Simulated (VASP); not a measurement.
# SnPt3 (Pm-3m) in VASP: further runs

SnPt3 is run at these levels: r2SCAN; tasks: relaxation of the atoms.

Program: VASP 6.6.1. These are calculated values, not measurements. Logs are shortened: lines on timing, memory, paths and dates and some standing lists are left out, and cuts for length are marked.

## Step 1: The cell of the first run

Symmetry: Pm-3m, No. 221, cubic system. The conventional cell has a = 3.971 Å, b = 3.971 Å, c = 3.971 Å, α = 90.00°, β = 90.00°, γ = 90.00°. Sn (site symmetry m-3m) has 12 Pt at 2.81 Å within 3.7 Å. Pt (site symmetry 4/mmm) has 4 Sn at 2.81 Å and 8 Pt at 2.81 Å within 3.7 Å.

## Step 2: Relaxation of the atoms, r2SCAN

Input file POSCAR:

```
SnPt3
1.0
    3.9708034200      0.0000000000      0.0000000000
    0.0000000000      3.9708034200      0.0000000000
    0.0000000000      0.0000000000      3.9708034200
Sn Pt
1 3
Direct
    0.0000000000      0.0000000000      0.0000000000
    0.0000000000      0.5000000000      0.5000000000
    0.5000000000      0.0000000000      0.5000000000
    0.5000000000      0.5000000000      0.0000000000
```

Input file INCAR.step1:

```
SYSTEM = SnPt3
PREC = Accurate
ENCUT = 520
ISMEAR = -1
SIGMA = 0.1
LREAL = .FALSE.
LASPH = .TRUE.
NELM = 60
GGA = PE
ALGO = Normal
EDIFF = 1E-4
LWAVE = .TRUE.
LCHARG = .FALSE.
```

Input file INCAR.step2:

```
SYSTEM = SnPt3
PREC = Accurate
ENCUT = 520
EDIFF = 1E-6
ISMEAR = -1
SIGMA = 0.1
LREAL = .FALSE.
LASPH = .TRUE.
NELM = 60
ALGO = Normal
ISIF = 2
LWAVE = .FALSE.
LCHARG = .FALSE.
METAGGA = R2SCAN
LMIXTAU = .TRUE.
IBRION = 2
NSW = 50
EDIFFG = -0.01
ISTART = 1
```

Input file KPOINTS:

```
regular mesh
0
G
  8 8 8
  0 0 0
```

Potentials or basis: VASP PAW PBE potentials, release 64 (Sn_d, Pt).

Run with:

```console
> cat potpaw_PBE.64/Sn_d/POTCAR potpaw_PBE.64/Pt/POTCAR > POTCAR
> cp INCAR.step1 INCAR
> mpirun -np 1 vasp_std > vasp.out
> cp INCAR.step2 INCAR
> mpirun -np 1 vasp_std > vasp.out
```

OUTCAR:

```text
SYSTEM = SnPt3
   PREC = Accurate
   ENCUT = 520
   EDIFF = 1E-6
   ISMEAR = -1
   LREAL = .FALSE.
   LASPH = .TRUE.
   NELM = 60
   ISIF = 2
   METAGGA = R2SCAN
   IBRION = 2
   NSW = 50
   EDIFFG = -0.01
   ISTART = 1

 ion  position               nearest neighbor table
   1  0.000  0.000  0.000-   2 2.81   3 2.81   4 2.81   2 2.81   3 2.81   2 2.81   4 2.81   2 2.81
                             3 2.81   4 2.81   3 2.81   4 2.81
   2  0.000  0.500  0.500-   1 2.81   3 2.81   4 2.81   1 2.81   4 2.81   1 2.81   3 2.81   1 2.81
                             3 2.81   4 2.81   4 2.81   3 2.81
   3  0.500  0.000  0.500-   1 2.81   2 2.81   4 2.81   1 2.81   4 2.81   2 2.81   4 2.81   4 2.81
                             1 2.81   2 2.81   1 2.81   2 2.81
   4  0.500  0.500  0.000-   1 2.81   2 2.81   3 2.81   2 2.81   3 2.81   1 2.81   3 2.81   3 2.81
                             1 2.81   2 2.81   2 2.81   1 2.81

  LATTYP: Found a simple cubic cell.
 ALAT       =     3.9708034200

  Lattice vectors:

 A1 = (   3.9708034200,   0.0000000000,   0.0000000000)
 A2 = (   0.0000000000,   3.9708034200,   0.0000000000)
 A3 = (   0.0000000000,   0.0000000000,   3.9708034200)

Analysis of symmetry for initial positions (statically):
=====================================================================
 Subroutine PRICEL returns:
 Original cell was already a primitive cell.

 Routine SETGRP: Setting up the symmetry group for a
 simple cubic supercell.

 Subroutine GETGRP returns: Found 48 space group operations
 (whereof 48 operations were pure point group operations)
 out of a pool of 48 trial point group operations.

The static configuration has the point symmetry O_h .

Analysis of symmetry for dynamics (positions and initial velocities):
=====================================================================
 Subroutine PRICEL returns:
 Original cell was already a primitive cell.

 Routine SETGRP: Setting up the symmetry group for a
 simple cubic supercell.

 Subroutine GETGRP returns: Found 48 space group operations
 (whereof 48 operations were pure point group operations)
 out of a pool of 48 trial point group operations.

The dynamic configuration has the point symmetry O_h .

 Subroutine INISYM returns: Found 48 space group operations
 (whereof 48 operations are pure point group operations),
 and found     1 'primitive' translations

----------------------------------------------------------------------------------------

                                     Primitive cell

  volume of cell :      62.6088

  direct lattice vectors                    reciprocal lattice vectors
     3.970803420  0.000000000  0.000000000     0.251838204  0.000000000  0.000000000
     0.000000000  3.970803420  0.000000000     0.000000000  0.251838204  0.000000000
     0.000000000  0.000000000  3.970803420     0.000000000  0.000000000  0.251838204

  length of vectors
     3.970803420  3.970803420  3.970803420     0.251838204  0.251838204  0.251838204

  position of ions in fractional coordinates (direct lattice)
     0.000000000  0.000000000  0.000000000
     0.000000000  0.500000000  0.500000000
     0.500000000  0.000000000  0.500000000
     0.500000000  0.500000000  0.000000000

  ion indices of the primitive-cell ions
   primitive index   ion index
                 1           1
                 2           2
                 3           3
                 4           4

----------------------------------------------------------------------------------------

 KPOINTS: regular mesh

Automatic generation of k-mesh.
 Grid dimensions read from file:
 generate k-points for:    8    8    8

 Generating k-lattice:

  Cartesian coordinates                     Fractional coordinates (reciprocal lattice)
     0.031479775  0.000000000  0.000000000     0.125000000  0.000000000  0.000000000
     0.000000000  0.031479775  0.000000000     0.000000000  0.125000000  0.000000000
     0.000000000  0.000000000  0.031479775     0.000000000  0.000000000  0.125000000

  Length of vectors
     0.031479775  0.031479775  0.031479775

  Shift w.r.t. Gamma in fractional coordinates (k-lattice)
     0.000000000  0.000000000  0.000000000

 Subroutine IBZKPT returns following result:
 ===========================================

 Found     35 irreducible k-points:

 Following reciprocal coordinates:
            Coordinates               Weight
  0.000000  0.000000  0.000000      1.000000
  0.125000  0.000000  0.000000      6.000000
  0.250000  0.000000  0.000000      6.000000
  0.375000  0.000000  0.000000      6.000000
  0.500000  0.000000  0.000000      3.000000
  0.125000  0.125000  0.000000     12.000000
[... 16 lines left out ...]
  0.375000  0.375000  0.125000     24.000000
  0.500000  0.375000  0.125000     24.000000
 [... further k-points ...]
   k-points           NKPTS =     35   k-points in BZ     NKDIM =     35   number of bands    NBANDS=     26
   number of dos      NEDOS =    301   number of ions     NIONS =      4
   total plane-waves  NPLWV =  27000
   dimension x,y,z NGX =    30 NGY =   30 NGZ =   30
   dimension x,y,z NGXF=    60 NGYF=   60 NGZF=   60
   ions per type =               1   3
   NGX,Y,Z   is equivalent  to a cutoff of  12.56, 12.56, 12.56 a.u.
   NGXF,Y,Z  is equivalent  to a cutoff of  25.12, 25.12, 25.12 a.u.
 SYSTEM =  SnPt3
   PREC   = accura    normal or accurate (medium, high low for compatibility)
   ISTART =      1    job   : 0-new  1-cont  2-samecut
   ICHARG =      0    charge: 1-file 2-atom 10-const
   ISPIN  =      1    spin polarized calculation?
   LNONCOLLINEAR =      F non collinear calculations
   LSORBIT =      F    spin-orbit coupling
   LASPH  =      T    aspherical Exc in radial PAW
   ENCUT  =  520.0 eV  38.22 Ry    6.18 a.u.   7.38  7.38  7.38*2*pi/ulx,y,z
   NELM   =     60;   NELMIN=  2; NELMDL=  0     # of ELM steps
   EDIFF  = 0.1E-05   stopping-criterion for ELM
   LREAL  =      F    real-space projection
   EDIFFG = -.1E-01   stopping-criterion for IOM
   NSW    =     50    number of steps for IOM
   IBRION =      2    ionic relax: 0-MD 1-quasi-New 2-CG
   NFREE  =      1    steps in history (QN), initial steepest desc. (CG)
   ISIF   =      2    stress and relaxation
   ISYM   =      2    0-nonsym 1-usesym 2-fastsym
   POTIM  = 0.5000    time-step for ionic-motion
   TEBEG  =    0.0;   TEEND  =   0.0 temperature during run
   PSTRESS=    0.0 pullay stress
   NELECT =      44.0000    total number of electrons
   NUPDOWN=      -1.0000    fix difference up-down
   EMIN   =  10.00;   EMAX   =-10.00  energy-range for DOS
   EFERMI =   0.00;   METHOD = LEGACY
   ISMEAR =    -1;   SIGMA  =   0.10  broadening in eV -4-tet -1-fermi 0-gaus
   EFERMI_NEDOS =   21; number of points for ismear=-14 and -15
   IALGO  =     38    algorithm
   IMIX   =      4    mixing-type and parameters
     AMIX     =   0.40;   BMIX     =  1.00
     AMIX_MAG =   1.60;   BMIX_MAG =  1.00
  volume/ion in A,a.u.               =      15.65       105.63
  Fermi-wavevector in a.u.,A,eV,Ry     =   1.455506  2.750508 28.823912  2.118498
  Thomas-Fermi vector in A             =   2.572533
   LORBIT       =      0    0 simple, 1 ext, 2 COOP (PROOUT), +10 PAW based schemes
   METAGGA = R2SCAN    functional components
   LHFCALC =     F    Hartree Fock is set to
   AEXX    =    0.0000 exact exchange contribution
   IVDW    =     0    specifies the selected vdW correction
   LEPSILON=     F    determine dielectric tensor
   LRPA    =     F    only Hartree local field effects (RPA)
 conjugate gradient relaxation of ions
 non-spin polarized calculation
  energy-cutoff  :      520.00
  volume of cell :       62.61
 maximum number of plane-waves:      1743
 NGX is ok and might be reduce to    30
   NGX = 15   NGY = 15   NGZ = 15

 number of electron      44.0000016 magnetization

 Free energy of the ion-electron system (eV)
  ---------------------------------------------------
  ext. energy  EPLUGINS =         0.00000000
  ---------------------------------------------------
  free energy    TOTEN  =      -180.74006820 eV

  energy without entropy =     -180.70181725  energy(sigma->0) =     -180.72094273

 E-fermi :  12.2610     XC(G=0): -14.4241

 val. band max:       12.2051486374   @ k =   0.5000   0.3750   0.3750
 cond. band min:      12.2900177475   @ k =   0.5000   0.3750   0.3750
 fundamental gap:      0.0848691101
 Fermi energy:        12.2609582679

 k-point     1 :       0.0000    0.0000    0.0000
  band No.  band energies     occupation
      1     -10.5783      2.00000
      2     -10.5783      2.00000
      3     -10.5660      2.00000
      4     -10.5660      2.00000
      5     -10.5660      2.00000
      6      -0.4696      2.00000
[... 18 lines left out ...]
     25      15.7921      0.00000
     26      19.0148      0.00000

 k-point     2 :       0.1250    0.0000    0.0000
  band No.  band energies     occupation
      1     -10.5755      2.00000
      2     -10.5709      2.00000
      3     -10.5654      2.00000
      4     -10.5632      2.00000
      5     -10.5632      2.00000
      6      -0.2805      2.00000
[... 18 lines left out ...]
     25      16.0817      0.00000
     26      18.7908      0.00000

 k-point     3 :       0.2500    0.0000    0.0000
  band No.  band energies     occupation
      1     -10.5688      2.00000
      2     -10.5642      2.00000
      3     -10.5567      2.00000
      4     -10.5567      2.00000
      5     -10.5533      2.00000
      6       0.2712      2.00000
[... 572 lines left out ...]
 k-point    23 :       0.3750    0.3750    0.1250
  band No.  band energies     occupation
      1     -10.5729      2.00000
      2     -10.5548      2.00000
      3     -10.5540      2.00000
      4     -10.5391      2.00000
      5     -10.5103      2.00000
      6       2.2878      2.00000
[... 18 lines left out ...]
     25      15.6395      0.00000
     26      18.6530      0.00000

 k-point    24 :       0.5000    0.3750    0.1250
  band No.  band energies     occupation
      1     -10.5763      2.00000
      2     -10.5544      2.00000
      3     -10.5528      2.00000
      4     -10.5384      2.00000
      5     -10.5052      2.00000
      6       2.5636      2.00000
[... 18 lines left out ...]
     25      16.0361      0.00000
     26      18.1453      0.00000

 [... further k-points ...]

------------------------ aborting loop because EDIFF is reached ----------------------------------------

  FORCE on cell =-STRESS in cart. coord.  units (eV):
  Direction    XX          YY          ZZ          XY          YZ          ZX
  --------------------------------------------------------------------------------------
  -------------------------------------------------------------------------------------
  Total        4.2886258      4.2886258      4.2886258     -0.0000000      0.0000000     -0.0000000
  in kB      109.7472313    109.7472313    109.7472313     -0.0000000      0.0000000     -0.0000000
  external PRESSURE =     109.7472313 kB  Pullay stress =       0.0000000 kB

 VOLUME and BASIS-vectors are now :
 -----------------------------------------------------------------------------
  energy-cutoff  :      520.00
  volume of cell :       62.61
      direct lattice vectors                 reciprocal lattice vectors
     3.970803420  0.000000000  0.000000000     0.251838204  0.000000000  0.000000000
     0.000000000  3.970803420  0.000000000     0.000000000  0.251838204  0.000000000
     0.000000000  0.000000000  3.970803420     0.000000000  0.000000000  0.251838204

 POSITION                                       TOTAL-FORCE (eV/Angst)
 -----------------------------------------------------------------------------------
      0.00000      0.00000      0.00000         0.000000      0.000000      0.000000
      0.00000      1.98540      1.98540         0.000000      0.000000      0.000000
      1.98540      0.00000      1.98540         0.000000      0.000000      0.000000
      1.98540      1.98540      0.00000         0.000000      0.000000      0.000000
 -----------------------------------------------------------------------------------
    total drift:                                0.000000      0.000000     -0.000000

  FREE ENERGIE OF THE ION-ELECTRON SYSTEM (eV)
  ---------------------------------------------------
  free  energy   TOTEN  =      -180.7400682014 eV

  energy  without entropy=     -180.7018172530  energy(sigma->0) =     -180.72094273

 reached required accuracy - stopping structural energy minimisation
```

Wall time 2.3 min (1 thread of Oxide Virtual Turin-like, shared host); peak memory 0.16 GiB.

Results:

```yaml
Free_energy: -180.7401 eV
Pressure_after_relaxing: 11.0 GPa
Band_gap_on_the_k_mesh: zero (bands 22 and 23 overlap by 0.52 eV)
```

Final structure:
```yaml
crystal:
  lattice:
    - [3.97080, 0.00000, 0.00000]
    - [0.00000, 3.97080, 0.00000]
    - [0.00000, 0.00000, 3.97080]
  atoms:
    - { symbol: Sn, position: [0.00000, 0.00000, 0.00000] }
    - { symbol: Pt, position: [0.00000, 0.50000, 0.50000] }
    - { symbol: Pt, position: [0.50000, 0.00000, 0.50000] }
    - { symbol: Pt, position: [0.50000, 0.50000, 0.00000] }
```

Caveat: the relaxation stopped at its first step, so nothing moved; the PAW data sets were made with another functional, which shifts forces and pressure a little; spin-orbit coupling is left out, which moves the levels of the heavy elements.

[end of part 1 of 2]
